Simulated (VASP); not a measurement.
# LiC6 (P6/mmm) in VASP: further runs

Runs on LiC6. Level: r2SCAN. Tasks: single point.

All numbers are computed with VASP 6.6.1; they aren't measurements. Logs are shortened: lines on timing, memory, paths and dates and some standing lists are left out, and cuts for length are marked.

## Step 1: The cell of the first run

Symmetry: P6/mmm, No. 191, hexagonal system. The conventional cell has a = 4.313 Å, b = 4.313 Å, c = 3.779 Å, α = 90.00°, β = 90.00°, γ = 120.00°. Within 3.1 Å of Li (site symmetry 6/mmm) lie 12 C at 2.37 Å. C (site symmetry m2m) has 3 C at 1.44 Å within 1.9 Å.

## Step 2: Single point, r2SCAN (8.70 Å³/atom)

POSCAR reads:

```
LiC6
1.0
    4.3132704950      0.0000000000      0.0000000000
   -2.1566352475      3.7354018221      0.0000000000
    0.0000000000      0.0000000000      3.7791633542
Li C
1 6
Direct
    0.0000000000      0.0000000000      0.0000000000
    0.0000000000      0.3335460980      0.5000000000
    0.6664539020      0.6664539020      0.5000000000
    0.3335460980      0.0000000000      0.5000000000
    0.0000000000      0.6664539020      0.5000000000
    0.3335460980      0.3335460980      0.5000000000
    0.6664539020      0.0000000000      0.5000000000
```

INCAR.step1 reads:

```
PREC = Accurate
ENCUT = 520
ISMEAR = 0
SIGMA = 0.1
LREAL = F
LASPH = T
NELM = 60
NBANDS = 22
GGA = PE
ALGO = Normal
EDIFF = 1E-4
LWAVE = T
LCHARG = F
```

INCAR.step2 reads:

```
PREC = Accurate
ENCUT = 520
EDIFF = 1E-7
ISMEAR = 0
SIGMA = 0.1
LREAL = F
LASPH = T
NELM = 60
ALGO = Normal
ISIF = 2
LWAVE = F
LCHARG = F
METAGGA = R2SCAN
LMIXTAU = T
NBANDS = 22
ISTART = 1
```

KPOINTS reads:

```
regular mesh
0
Gamma
  12 12 10
```

Potentials or basis: VASP PAW PBE potentials, release 64 (Li_sv, C).

Run with:

```
cat potpaw_PBE.64/Li_sv/POTCAR potpaw_PBE.64/C/POTCAR > POTCAR
cp INCAR.step1 INCAR
mpirun -np 1 vasp_std > vasp.out
cp INCAR.step2 INCAR
mpirun -np 1 vasp_std > vasp.out
```

OUTCAR:

```text
PREC = Accurate
   ENCUT = 520
   EDIFF = 1E-7
   ISMEAR = 0
   LREAL = F
   LASPH = T
   NELM = 60
   ISIF = 2
   METAGGA = R2SCAN
   ISTART = 1

 ion  position               nearest neighbor table
   1  0.000  0.000  0.000-
   2  0.000  0.334  0.500-   5 1.44   6 1.44   7 1.44
   3  0.666  0.666  0.500-   6 1.44   5 1.44   7 1.44
   4  0.334  0.000  0.500-   7 1.44   6 1.44   5 1.44
   5  0.000  0.666  0.500-   2 1.44   3 1.44   4 1.44
   6  0.334  0.334  0.500-   3 1.44   2 1.44   4 1.44
   7  0.666  0.000  0.500-   4 1.44   3 1.44   2 1.44

  LATTYP: Found a hexagonal cell.
 ALAT       =     4.3132704950
 C/A-ratio  =     0.8761711927

  Lattice vectors:

 A1 = (   4.3132704950,   0.0000000000,   0.0000000000)
 A2 = (  -2.1566352475,   3.7354018221,   0.0000000000)
 A3 = (   0.0000000000,   0.0000000000,   3.7791633542)

Analysis of symmetry for initial positions (statically):
=====================================================================
 Subroutine PRICEL returns:
 Original cell was already a primitive cell.

 Routine SETGRP: Setting up the symmetry group for a
 hexagonal supercell.

 Subroutine GETGRP returns: Found 24 space group operations
 (whereof 24 operations were pure point group operations)
 out of a pool of 24 trial point group operations.

The static configuration has the point symmetry D_6h.

Analysis of symmetry for dynamics (positions and initial velocities):
=====================================================================
 Subroutine PRICEL returns:
 Original cell was already a primitive cell.

 Routine SETGRP: Setting up the symmetry group for a
 hexagonal supercell.

 Subroutine GETGRP returns: Found 24 space group operations
 (whereof 24 operations were pure point group operations)
 out of a pool of 24 trial point group operations.

The dynamic configuration has the point symmetry D_6h.

 Subroutine INISYM returns: Found 24 space group operations
 (whereof 24 operations are pure point group operations),
 and found     1 'primitive' translations

----------------------------------------------------------------------------------------

                                     Primitive cell

  volume of cell :      60.8891

  direct lattice vectors                    reciprocal lattice vectors
     4.313270495  0.000000000  0.000000000     0.231842636  0.133854408  0.000000000
    -2.156635248  3.735401822  0.000000000     0.000000000  0.267708816  0.000000000
     0.000000000  0.000000000  3.779163354     0.000000000  0.000000000  0.264608832

  length of vectors
     4.313270495  4.313270495  3.779163354     0.267708816  0.267708816  0.264608832

  position of ions in fractional coordinates (direct lattice)
     0.000000000  0.000000000  0.000000000
     0.000000000  0.333546098  0.500000000
     0.666453902  0.666453902  0.500000000
     0.333546098  0.000000000  0.500000000
     0.000000000  0.666453902  0.500000000
     0.333546098  0.333546098  0.500000000
     0.666453902  0.000000000  0.500000000

  ion indices of the primitive-cell ions
   primitive index   ion index
                 1           1
                 2           2
                 3           3
                 4           4
                 5           5
                 6           6
                 7           7

----------------------------------------------------------------------------------------

 KPOINTS: regular mesh

Automatic generation of k-mesh.
 Grid dimensions read from file:
 generate k-points for:   12   12   10

 Generating k-lattice:

  Cartesian coordinates                     Fractional coordinates (reciprocal lattice)
     0.019320220  0.011154534  0.000000000     0.083333333  0.000000000  0.000000000
     0.000000000  0.022309068  0.000000000     0.000000000  0.083333333  0.000000000
     0.000000000  0.000000000  0.026460883     0.000000000  0.000000000  0.100000000

  Length of vectors
     0.022309068  0.022309068  0.026460883

  Shift w.r.t. Gamma in fractional coordinates (k-lattice)
     0.000000000  0.000000000  0.000000000

 Subroutine IBZKPT returns following result:
 ===========================================

 Found    114 irreducible k-points:

 Following reciprocal coordinates:
            Coordinates               Weight
  0.000000  0.000000  0.000000      1.000000
  0.083333  0.000000  0.000000      6.000000
  0.166667  0.000000  0.000000      6.000000
  0.250000  0.000000  0.000000      6.000000
  0.333333 -0.000000  0.000000      6.000000
  0.416667  0.000000  0.000000      6.000000
[... 16 lines left out ...]
  0.250000  0.000000  0.100000     12.000000
  0.333333 -0.000000  0.100000     12.000000
 [... further k-points ...]
   k-points           NKPTS =    114   k-points in BZ     NKDIM =    114   number of bands    NBANDS=     22
   number of dos      NEDOS =    301   number of ions     NIONS =      7
   total plane-waves  NPLWV =  28672
   dimension x,y,z NGX =    32 NGY =   32 NGZ =   28
   dimension x,y,z NGXF=    64 NGYF=   64 NGZF=   56
   ions per type =               1   6
   NGX,Y,Z   is equivalent  to a cutoff of  12.33, 12.33, 12.32 a.u.
   NGXF,Y,Z  is equivalent  to a cutoff of  24.67, 24.67, 24.63 a.u.
 SYSTEM =  unknown system
   PREC   = accura    normal or accurate (medium, high low for compatibility)
   ISTART =      1    job   : 0-new  1-cont  2-samecut
   ICHARG =      0    charge: 1-file 2-atom 10-const
   ISPIN  =      1    spin polarized calculation?
   LNONCOLLINEAR =      F non collinear calculations
   LSORBIT =      F    spin-orbit coupling
   LASPH  =      T    aspherical Exc in radial PAW
   ENCUT  =  520.0 eV  38.22 Ry    6.18 a.u.   8.02  8.02  7.03*2*pi/ulx,y,z
   NELM   =     60;   NELMIN=  2; NELMDL=  0     # of ELM steps
   EDIFF  = 0.1E-06   stopping-criterion for ELM
   LREAL  =      F    real-space projection
   EDIFFG = 0.1E-05   stopping-criterion for IOM
   NSW    =      0    number of steps for IOM
   IBRION =     -1    ionic relax: 0-MD 1-quasi-New 2-CG
   NFREE  =      0    steps in history (QN), initial steepest desc. (CG)
   ISIF   =      2    stress and relaxation
   ISYM   =      2    0-nonsym 1-usesym 2-fastsym
   POTIM  = 0.5000    time-step for ionic-motion
   TEBEG  =    0.0;   TEEND  =   0.0 temperature during run
   PSTRESS=    0.0 pullay stress
   NELECT =      27.0000    total number of electrons
   NUPDOWN=      -1.0000    fix difference up-down
   EMIN   =  10.00;   EMAX   =-10.00  energy-range for DOS
   EFERMI =   0.00;   METHOD = LEGACY
   ISMEAR =     0;   SIGMA  =   0.10  broadening in eV -4-tet -1-fermi 0-gaus
   EFERMI_NEDOS =   21; number of points for ismear=-14 and -15
   IALGO  =     38    algorithm
   IMIX   =      4    mixing-type and parameters
     AMIX     =   0.40;   BMIX     =  1.00
     AMIX_MAG =   1.60;   BMIX_MAG =  1.00
  volume/ion in A,a.u.               =       8.70        58.70
  Fermi-wavevector in a.u.,A,eV,Ry     =   1.248388  2.359111 21.204301  1.558472
  Thomas-Fermi vector in A             =   2.382477
   LORBIT       =      0    0 simple, 1 ext, 2 COOP (PROOUT), +10 PAW based schemes
   METAGGA = R2SCAN    functional components
   LHFCALC =     F    Hartree Fock is set to
   AEXX    =    0.0000 exact exchange contribution
   IVDW    =     0    specifies the selected vdW correction
   LEPSILON=     F    determine dielectric tensor
   LRPA    =     F    only Hartree local field effects (RPA)
 non-spin polarized calculation
 Gauss-broadening in eV      SIGMA  =   0.10
  energy-cutoff  :      520.00
  volume of cell :       60.89
 maximum number of plane-waves:      1656
   NGX = 17   NGY = 17   NGZ = 15

 number of electron      27.0000011 magnetization

 Free energy of the ion-electron system (eV)
  ---------------------------------------------------
  ext. energy  EPLUGINS =         0.00000000
  ---------------------------------------------------
  free energy    TOTEN  =       -62.26863139 eV

  energy without entropy =      -62.26254256  energy(sigma->0) =      -62.26558698

 E-fermi :   6.2483     XC(G=0): -10.9174

 val. band max:        6.2338194790   @ k =   0.4167   0.0000   0.2000
 cond. band min:       6.2507647060   @ k =   0.3333   0.0833   0.3000
 fundamental gap:      0.0169452270
 Fermi energy:         6.2483298996

 k-point     1 :       0.0000    0.0000    0.0000
  band No.  band energies     occupation
      1     -43.3349      2.00000
      2     -15.7978      2.00000
      3      -8.7581      2.00000
      4      -8.7581      2.00000
      5      -8.4684      2.00000
      6      -8.4684      2.00000
[... 14 lines left out ...]
     21      14.7395      0.00000
     22      16.1544      0.00000

 k-point     2 :       0.0833    0.0000    0.0000
  band No.  band energies     occupation
      1     -43.3348      2.00000
      2     -15.7408      2.00000
      3      -9.4272      2.00000
      4      -9.1832      2.00000
      5      -8.2867      2.00000
      6      -7.9466      2.00000
[... 14 lines left out ...]
     21      14.9405      0.00000
     22      15.8498      0.00000

 k-point     3 :       0.1667    0.0000    0.0000
  band No.  band energies     occupation
      1     -43.3348      2.00000
      2     -15.5701      2.00000
      3     -10.3809      2.00000
      4      -9.6287      2.00000
      5      -8.4184      2.00000
      6      -7.2113      2.00000
[... 14 lines left out ...]
     21      15.3508      0.00000
     22      15.5136      0.00000
[... 476 lines left out ...]
 k-point    23 :       0.2500    0.0000    0.1000
  band No.  band energies     occupation
      1     -43.3346      2.00000
      2     -15.2787      2.00000
      3     -11.3290      2.00000
      4      -9.9699      2.00000
      5      -8.6487      2.00000
      6      -6.3728      2.00000
[... 14 lines left out ...]
     21      14.8270      0.00000
     22      15.0917      0.00000

 k-point    24 :       0.3333   -0.0000    0.1000
  band No.  band energies     occupation
      1     -43.3346      2.00000
      2     -14.8833      2.00000
      3     -12.2261      2.00000
      4     -10.2219      2.00000
      5      -8.8541      2.00000
      6      -5.4557      2.00000
[... 14 lines left out ...]
     21      13.9733      0.00000
     22      15.4074      0.00000

 [... further k-points ...]
[... 5 lines left out ...]
  --------------------------------------------------------------------------------------
  -------------------------------------------------------------------------------------
  Total       -0.3780385     -0.3780385     -0.8135025      0.0000000     -0.0000000      0.0000000
  in kB       -9.9473392     -9.9473392    -21.4057162      0.0000000     -0.0000000      0.0000000
  external PRESSURE =     -13.7667982 kB  Pullay stress =       0.0000000 kB

 VOLUME and BASIS-vectors are now :
 -----------------------------------------------------------------------------
  energy-cutoff  :      520.00
  volume of cell :       60.89
      direct lattice vectors                 reciprocal lattice vectors
     4.313270495  0.000000000  0.000000000     0.231842636  0.133854408  0.000000000
    -2.156635248  3.735401822  0.000000000     0.000000000  0.267708816  0.000000000
     0.000000000  0.000000000  3.779163354     0.000000000  0.000000000  0.264608832

 POSITION                                       TOTAL-FORCE (eV/Angst)
 -----------------------------------------------------------------------------------
      0.00000      0.00000      0.00000        -0.000000     -0.000000      0.000000
     -0.71934      1.24593      1.88958         0.002792     -0.004835      0.000000
      1.43730      2.48947      1.88958         0.002792      0.004835     -0.000000
      1.43867      0.00000      1.88958        -0.005583     -0.000000      0.000000
     -1.43730      2.48947      1.88958        -0.002792      0.004835      0.000000
      0.71934      1.24593      1.88958        -0.002792     -0.004835     -0.000000
      2.87460      0.00000      1.88958         0.005583     -0.000000     -0.000000
 -----------------------------------------------------------------------------------
    total drift:                                0.000000      0.000000     -0.000000

  FREE ENERGIE OF THE ION-ELECTRON SYSTEM (eV)
  ---------------------------------------------------
  free  energy   TOTEN  =       -62.2686313942 eV

  energy  without entropy=      -62.2625425620  energy(sigma->0) =      -62.26558698
```

It took 6.4 min on 1 thread of AMD EPYC 9R45 (Zen 5), shared host; peak memory 0.21 GiB.

Results:

```yaml
Free_energy: -62.2686 eV
Largest_force: 0.006 eV/Å
Band_gap_on_the_k_mesh: zero (an odd number of electrons rules out a gap without spin polarisation)
```

Forces on the atoms (eV/Å):
```
Li   0.000  0.000  0.000
C    0.003 -0.005  0.000
C    0.003  0.005  0.000
C   -0.006  0.000  0.000
C   -0.003  0.005  0.000
C   -0.003 -0.005  0.000
C    0.006  0.000  0.000
```

Caveat: the cutoff is under 1.25 times the usual one of these potentials, so pressure, stress and relaxed cells hold a basis-set (Pulay) error; the PAW data sets were made with another functional, which shifts forces and pressure a little; an odd number of electrons without spin polarisation forces a metal; a magnetic or distorted state may lie lower.

## Step 3: Single point, r2SCAN (8.95 Å³/atom)

This run uses another cell than the first one, of 8.95 Å³/atom.

POSCAR reads:

```
LiC6
1.0
    4.3201515154      0.0000000000      0.0000000000
   -2.1600757577      3.7413609605      0.0000000000
    0.0000000000      0.0000000000      3.8768566002
Li C
1 6
Direct
    0.0000000000      0.0000000000      0.0000000000
    0.0000000000      0.3335065940      0.5000000000
    0.6664934060      0.6664934060      0.5000000000
    0.3335065940      0.0000000000      0.5000000000
    0.0000000000      0.6664934060      0.5000000000
    0.3335065940      0.3335065940      0.5000000000
    0.6664934060      0.0000000000      0.5000000000
```

INCAR.step1 reads:

```
  PREC = Accurate
  ENCUT = 520
  ISMEAR = 0
  SIGMA = 0.1
  LREAL = False
  LASPH = True
  NELM = 100
  NBANDS = 22
  GGA = PE
  ALGO = Normal
  EDIFF = 1E-4
  LWAVE = True
  LCHARG = False
```

INCAR.step2 reads:

```
  PREC = Accurate
  ENCUT = 520
  EDIFF = 1E-6
  ISMEAR = 0
  SIGMA = 0.1
  LREAL = False
  LASPH = True
  NELM = 100
  ALGO = Normal
  ISIF = 2
  LWAVE = False
  LCHARG = False
  METAGGA = R2SCAN
  LMIXTAU = True
  NBANDS = 22
  ISTART = 1
```

KPOINTS reads:

```
Automatic mesh
0
Gamma
  12 12 10
```

Potentials or basis: VASP PAW PBE potentials, release 64 (Li_sv, C).

Run with:

```
cat potpaw_PBE.64/Li_sv/POTCAR potpaw_PBE.64/C/POTCAR > POTCAR
cp INCAR.step1 INCAR
mpirun -np 1 vasp_std > vasp.out
cp INCAR.step2 INCAR
mpirun -np 1 vasp_std > vasp.out
```

Wall time 6.3 min (1 thread of AMD EPYC 9R45 (Zen 5), shared host); peak memory 0.22 GiB.

The run converged. Its results:

| Quantity | Value |
| --- | --- |
| Free energy | -62.2365 eV |
| Largest force | 0.005 eV/Å |
| Band gap on the k mesh | zero (an odd number of electrons rules out a gap without spin polarisation) |

Forces on the atoms (eV/Å):
```
Li   0.000  0.000  0.000
C    0.002 -0.004  0.000
C    0.002  0.004  0.000
C   -0.005  0.000  0.000
C   -0.002  0.004  0.000
C   -0.002 -0.004  0.000
C    0.005  0.000  0.000
```

Levels at points of the mesh, in eV from the Fermi level:
```tsv
k point	band 11	band 12	band 13	band 14	band 15	band 16
(0.00, 0.00, 0.00)	-4.52	-1.63	-1.63	-1.26	-1.26	1.18
(0.50, 0.00, 0.00)	-7.17	-6.75	-3.89	0.31	2.52	3.96
(0.00, 0.00, 0.50)	-4.51	-2.67	-2.67	-1.99	-1.99	5.71
(0.50, 0.00, 0.50)	-7.90	-7.80	-4.85	-0.51	4.56	4.58
```

Caveat: the cutoff is under 1.25 times the usual one of these potentials, so pressure, stress and relaxed cells hold a basis-set (Pulay) error; the PAW data sets were made with another functional, which shifts forces and pressure a little; an odd number of electrons without spin polarisation forces a metal; a magnetic or distorted state may lie lower.

## Step 4: Single point, r2SCAN (9.29 Å³/atom)

This run uses another cell than the first one, of 9.29 Å³/atom.

POSCAR reads:

```
LiC6
1.0
    4.3286276928      0.0000000000      0.0000000000
   -2.1643138464      3.7487015455      0.0000000000
    0.0000000000      0.0000000000      4.0074124881
Li C
1 6
Direct
    0.0000000000      0.0000000000      0.0000000000
    0.0000000000      0.3334709742      0.5000000000
    0.6665290258      0.6665290258      0.5000000000
    0.3334709742      0.0000000000      0.5000000000
    0.0000000000      0.6665290258      0.5000000000
    0.3334709742      0.3334709742      0.5000000000
    0.6665290258      0.0000000000      0.5000000000
```

INCAR.step1 reads:

```
SYSTEM = LiC6
PREC = Accurate ; ENCUT = 520
ISMEAR = 0 ; SIGMA = 0.1
LREAL = .False. ; LASPH = .True.
NELM = 100 ; NBANDS = 22
GGA = PE ; ALGO = Normal
EDIFF = 1E-4 ; LWAVE = .True.
LCHARG = .False.
```

INCAR.step2 reads:

```
SYSTEM = LiC6
PREC = Accurate ; ENCUT = 520
EDIFF = 1E-7 ; ISMEAR = 0
SIGMA = 0.1 ; LREAL = .False.
LASPH = .True. ; NELM = 100
ALGO = Normal ; ISIF = 2
LWAVE = .False. ; LCHARG = .False.
METAGGA = R2SCAN ; LMIXTAU = .True.
NBANDS = 22 ; ISTART = 1
```

KPOINTS reads:

```
Automatic mesh
0
Gamma
  12 12 10
  0 0 0
```

Run with:

```
cat potpaw_PBE.64/Li_sv/POTCAR potpaw_PBE.64/C/POTCAR > POTCAR
cp INCAR.step1 INCAR
mpirun -np 1 vasp_std > vasp.out
cp INCAR.step2 INCAR
mpirun -np 1 vasp_std > vasp.out
```

Wall time 6.5 min (1 thread of AMD EPYC 9R45 (Zen 5), shared host); peak memory 0.22 GiB.

It converged, with:

* Free energy: -62.1718 eV
* Largest force: 0.005 eV/Å
* Band gap on the k mesh: zero (an odd number of electrons rules out a gap without spin polarisation)

Forces in eV/Å, atoms in the order of the input:
```
Li   0.000  0.000  0.000
C    0.002 -0.004  0.000
C    0.002  0.004  0.000
C   -0.005  0.000  0.000
C   -0.002  0.004  0.000
C   -0.002 -0.004  0.000
C    0.005  0.000  0.000
```

Levels at points of the mesh, in eV from the Fermi level:
```
           k point  band 10  band 11  band 12  band 13  band 14  band 15  band 16  band 17
(0.00, 0.00, 0.00)    -4.51    -4.51    -1.67    -1.67    -1.32    -1.32     0.84     6.70
(0.50, 0.00, 0.00)    -7.93    -7.20    -6.80    -3.93     0.24     2.25     3.62     5.09
(0.00, 0.00, 0.50)    -4.50    -4.50    -2.56    -2.56    -1.92    -1.92     5.07     7.01
(0.50, 0.00, 0.50)    -7.91    -7.78    -7.73    -4.74    -0.46     4.60     4.62     5.70
```

Caveat: the cutoff is under 1.25 times the usual one of these potentials, so pressure, stress and relaxed cells hold a basis-set (Pulay) error; the PAW data sets were made with another functional, which shifts forces and pressure a little; an odd number of electrons without spin polarisation forces a metal; a magnetic or distorted state may lie lower.

## Step 5: Summary

| cell | gap on the mesh (eV) |
| --- | --- |
| a = 4.313, b = 4.313, c = 3.779 Å, angles 90.0, 90.0, 120.0°, 7 atoms | none |
| a = 4.320, b = 4.320, c = 3.877 Å, angles 90.0, 90.0, 120.0°, 7 atoms | none |
| a = 4.329, b = 4.329, c = 4.007 Å, angles 90.0, 90.0, 120.0°, 7 atoms | none |

Alike in all rows: task single point; level r2SCAN; potentials or basis VASP PAW PBE potentials, release 64 (Li_sv, C); no spin polarisation; k mesh 12 × 12 × 10; cutoff (eV) 520; smearing gaussian 0.1 eV.

Caveats: the cutoff is under 1.25 times the usual one of these potentials, so pressure, stress and relaxed cells hold a basis-set (Pulay) error; the PAW data sets were made with another functional, which shifts forces and pressure a little; an odd number of electrons without spin polarisation forces a metal; a magnetic or distorted state may lie lower.

Absolute energies hang on the potentials; compare differences alone.

The gap in the log of VASP goes by the Fermi energy; the results here count the filled bands.